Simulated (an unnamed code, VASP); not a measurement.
# CdO (Monteponite) in two plane-wave programs, part 2 of 2

One calculation is typed for both programs; each brings its own data sets and cutoff. How far apart do they land?

VASP 6.6.1 and the unnamed code.

So far: Starting point; VASP: single point, PBE.

## Step 3: unnamed code: single point, PBE

Level of this step: the unnamed code beside VASP: Kohn-Sham DFT, plane waves, PBE (unnamed code).

The unnamed code runs on its default PAW (the set named soft_2) files.

The same cell, functional, mesh and smearing now go to the unnamed code, which takes its cutoff from its data sets.

File input.yaml:

```yaml
crystal:
  lattice:
    - [2.3495, 4.699, 2.3495]
    - [4.699, -2.3495, -2.3495]
    - [-2.3495, 4.699, -2.3495]
  atoms:
    - { symbol: O, position: [0.75, 0.6666666667, 0.0833333333] }
    - { symbol: Cd, position: [0.0, 0.6666666667, 0.3333333333] }
    - { symbol: Cd, position: [0.0, 0.3333333333, 0.6666666667] }
    - { symbol: Cd, position: [0.5, 0.6666666667, 0.8333333333] }
    - { symbol: Cd, position: [0.0, 0.0, 0.0] }
    - { symbol: Cd, position: [0.5, 0.3333333333, 0.1666666667] }
    - { symbol: Cd, position: [0.5, 0.0, 0.5] }
    - { symbol: O, position: [0.75, 0.3333333333, 0.4166666667] }
    - { symbol: O, position: [0.25, 0.6666666667, 0.5833333333] }
    - { symbol: O, position: [0.75, 0.0, 0.75] }
    - { symbol: O, position: [0.25, 0.3333333333, 0.9166666667] }
    - { symbol: O, position: [0.25, 0.0, 0.25] }
hamiltonian:
  xc: pbe
  pseudopotentials: { kind: paw }
kpoints:
  mp_grid: { grid: [4, 5, 5] }
scf:
  occupations: { method: gaussian, width: 0.05 }
  n_extra_bands: 7
output:
  forces: true
  stress: true
  eigenvalues: true
```

Command:

```
> dft run input.yaml --threads 4 --pin off --max-ram 9216MiB --backend cpu --events-out ev --progress --plain --runs-dir out
```

Numbers of over 12 decimals in the logs are rounded to 6 here.

Output:

```text
scf.n_extra_bands = 7 over 78 filled bands (N_el = 156.0): the run solves 85 bands
Engine: dft, aarch64-unknown-linux-gnu
Pseudopotentials: kind: paw
Pseudopotential: O, paw, valence charge 6, recommended cutoff 420 eV (normal), O.paw
Pseudopotential: Cd, paw, valence charge 20, recommended cutoff 420 eV (normal), Cd.paw
Functional definition: PBE
  parameter kappa = 0.804
  parameter beta = 0.066725
  exchange = pbe_x(kappa = kappa, mu = beta*pi^2/3)
  correlation = pbe_c(beta = beta)
Crystal: 12 atoms, lattice volume = 155.635 Å³
Basis set: ecut = 420 eV, 3065 PW (Γ), exchange–correlation on 80×80×80 points (8 copies of the dense FFT grid, shifted against one another)
Bands: 85, of which v1, the nominal top of the filled ones, is band 78 counted from 1 (77 counted from 0)
Symmetry: 24 space group operations
Space group: Fm-3m (ITA 225), of the structure as read, at distance tolerance 5.4e-5 Å
k-points: 33 of 100
Non-local potential: O, projectors of the file, l = 0: 2, l = 1: 2, l = 2: 1
Non-local potential: Cd, projectors of the file, l = 0: 3, l = 1: 2, l = 2: 2, l = 3: 1
PAW form: soft (Blöchl's): semilocal exchange-correlation on the pseudo side does not see the compensation charge
PAW one-centre angular grid: O, 110 points (default); XC on 64 Gauss nodes
PAW one-centre angular grid: Cd, 590 points (default); XC on 64 Gauss nodes
Initial density: superposition of atomic densities (neutral atoms: chi_scale 0, normalization atom), corrected by the library's trained network
Initial wavefunctions: pseudopotential atomic-orbital guess
Functional: x = pbe(κ = 0.804, μ = 0.219515), c = pbe(β = 0.066725)
SCF iter   1: F=—  HF=-52928.517704 eV  |F-HF|=—  |Δ(HF+E_count)|=         —  Δρ=1.09e-3  dr2=9.67e-4  ethr=1.77e-3  ⟨swp⟩=5.3  Hψ=8720  notcnv=0  defer=9
preconditioner: auto → Resta (q_TF=auto, 2.729 Å⁻¹)  ε∞=8.4  [insulator: Δε(μ)=0.764 eV  Ē_g=11.346 eV  σ=0.050 eV  W_gap=0.74  n_scr=58 (ndim 8)  ℏωp=30.9 eV  f_vac=0.000  D(μ)=0.95/eV (n_scr^D=0)  ε∞_Penn≈8.4]
SCF iter   2: F=—  HF=-52928.521049 eV  |F-HF|=—  |Δ(HF+E_count)|=   3.34e-3  Δρ=4.08e-4  dr2=9.22e-5  ethr=6.20e-7  ⟨swp⟩=2.9  Hψ=7013  notcnv=0  defer=17
SCF iter   3: F=—  HF=-52928.521266 eV  |F-HF|=—  |Δ(HF+E_count)|=   2.17e-4  Δρ=1.50e-4  dr2=1.12e-5  ethr=5.91e-8  ⟨swp⟩=2.0  Hψ=4342  notcnv=0  defer=17
SCF iter   4: F=—  HF=-52928.521294 eV  |F-HF|=—  |Δ(HF+E_count)|=   2.85e-5  Δρ=2.58e-5  dr2=3.56e-7  ethr=7.19e-9  ⟨swp⟩=2.0  Hψ=4546  notcnv=0  defer=17
iter 5 did not close the SCF: its close was put off for the readings that it lacked (scf_convergence_deferred on its scf_iter line)
SCF iter   5: F=-52928.521295 eV  HF=-52928.521295 eV  |F-HF|=3.79e-8  |Δ(HF+E_count)|=   6.18e-7  Δρ=6.36e-6  dr2=2.58e-8  ethr=2.28e-10  ⟨swp⟩=2.0  Hψ=4546  notcnv=0  defer=17
SCF iter   6: F=-52928.521295 eV  HF=-52928.521295 eV  |F-HF|=1.89e-10  |Δ(HF+E_count)|=   4.40e-8  Δρ=9.82e-7  dr2=9.02e-10  ethr=1.66e-11  ⟨swp⟩=5.2  Hψ=10371  notcnv=0
SCF 1 converged in 6 iterations: F = -52928.521295 eV  dr2 = 9.02e-10
  greatest PAW one-centre occupation: 1.000 electrons in one spin orbital (limit 2), on the Cd atom at site 6 (counted from 0), in its partial waves of l = 1
SCF converged after 6 iterations
Free energy (F): -52928.521295 eV
Harris-Foulkes:  -52928.521295 eV  (|F-HF|=1.89e-10)
Internal energy: -52928.520107 eV  (E = F + TS)
E sigma→0 (E₀):  -52928.520701 eV
Entropy (-TS):   -0.001188 eV (-0.099 meV/atom)
Fermi energy:    12.716899 eV
--- Per-component energies (eV) ---
  E_band       = -2111.262674
  E_kinetic    = 4080.694839
  E_local      = -18211.438835  (includes V_loc(G=0)·N_el)
  E_nonlocal   = 503.264318
  E_hartree    = 8441.461100
  E_xc         = -1502.202398
  E_vxc        = -1893.886814  (∫ρ·V_xc dr)
  E_paw        = -25458.713013  (= ΣΔE_a)
  E_vpaw       = -3472.831963  (= ΣTr[D̂ρ^β])
  E_aug_tail   = 0.014321  (compensation charges beyond the density's cutoff)
  E_ewald      = -20781.600439
  E_smearing   = -0.001188  (= −TS)
  E_closure    = 0.000000  (closes the sum)
  Σ components = -52928.521295   (vs F -52928.521295, Δ=0.00e0)
--- Forces (eV/Å), atoms counted from 1 ---
  atom   1  O     -0.00000000    -0.00000000    -0.00000000
  atom   2  Cd    -0.00000000    -0.00000000    -0.00000000
  atom   3  Cd     0.00000000     0.00000000     0.00000000
  atom   4  Cd     0.00000000     0.00000000     0.00000000
  atom   5  Cd    -0.00000000     0.00000000     0.00000000
  atom   6  Cd     0.00000000     0.00000000     0.00000000
  atom   7  Cd     0.00000000     0.00000000     0.00000000
  atom   8  O      0.00000000     0.00000000     0.00000000
  atom   9  O      0.00000000    -0.00000000     0.00000000
  atom  10  O     -0.00000000     0.00000000     0.00000000
  atom  11  O      0.00000000    -0.00000000    -0.00000000
  atom  12  O      0.00000000     0.00000000    -0.00000000
  max |Σ_I F_I| component: 4.24e-26 eV/Å
--- Stress (GPa, compression-positive) ---
        6.097009       0.003590       0.001522
        0.003590       6.085983       0.003590
        0.001522       0.003590       6.097009
  P = ⅓ Tr σ = 6.0933 GPa (60.933 kbar)
--- Band table (eV; the first three rows and the last of 33) ---
  k-point 0: bands = [... 74 lower, 11.9457, 11.9457, 12.2871, 12.6941, 12.6943, 17.1336, 18.9849, 18.9849, ... 3 higher]
  k-point 1: bands = [... 74 lower, 12.0408, 12.0654, 12.0807, 12.5190, 13.5418, 17.7563, 18.2887, 18.5163, ... 3 higher]
  k-point 2: bands = [... 74 lower, 11.7395, 11.9737, 12.0263, 12.2441, 15.2548, 16.8655, 18.1061, 18.2716, ... 3 higher]
  k-point 32: bands = [... 74 lower, 11.5633, 12.0840, 12.4490, 12.4490, 16.9407, 16.9407, 17.1945, 17.1945, ... 3 higher]
```

It took 6.8 s on 4 threads of Arm Neoverse V1, shared host; peak memory 0.75 GiB; 25 s of CPU time.

The run ends at a pressure of 6.09 GPa.

## Step 4: Side by side

Known differences besides the PAW data sets themselves: the data sets hold 156 valence electrons in the unnamed code (default PAW (the set named soft_2) files) and 108 in VASP; the cutoff is 420 eV in the unnamed code and 400 eV in VASP; VASP leaves aspherical gradient terms in its spheres out (LASPH is not set), the unnamed code keeps them. Total energies have different zeros and are not compared.

Both answers:

```
      quantity  unnamed  VASP  difference
pressure (GPa)    6.09  2.93       +3.16
```

The unnamed code's pressure holds a Pulay correction of 0.52 GPa; VASP's holds none.

## Step 5: Looking for the cause

The difference is large enough to ask for its cause, so further runs change the set-up of one program at a time, as the table lists.

```
                                        run  difference in pressure (GPa)
                                   as above                           3.2
   unnamed's larger PAW set (cutoff 900 eV)                           3.2
norm-conserving potentials (cutoff 1240 eV)                           3.1
```

Wall times of the further runs, in the table's order: the unnamed code 24 s and the unnamed code 35 s, on 4 threads of Arm Neoverse V1, shared host.

## Step 6: Outcome

- difference in pressure (single point, PBE): 3.2 GPa

**Reading.** The difference in pressure is 3.2 GPa (single point, PBE), beyond the 1 GPa picked in this series as the mark of a large difference. For single point, PBE: no further run halves the difference in pressure; only the unnamed code's side was varied, and the unnamed code's runs with other potentials lie closer to each other than to VASP, which for this quantity points to VASP's side; this was not tested here. How closely two codes agree says nothing of how well the functional describes the real material.

[Lines on the potential files, build, host, timing and source positions are cut from VASP's logs without a mark.]

[Logs are printed without paths, hosts, clocks, repeated set-up lines and the standing remarks that a program may print on its own settings, such as how far it seeks lower states.]

[Hosts, paths, dates, database ids (printed as entryN), source tags and the programs' standing remarks are cut or masked in the printed files.]
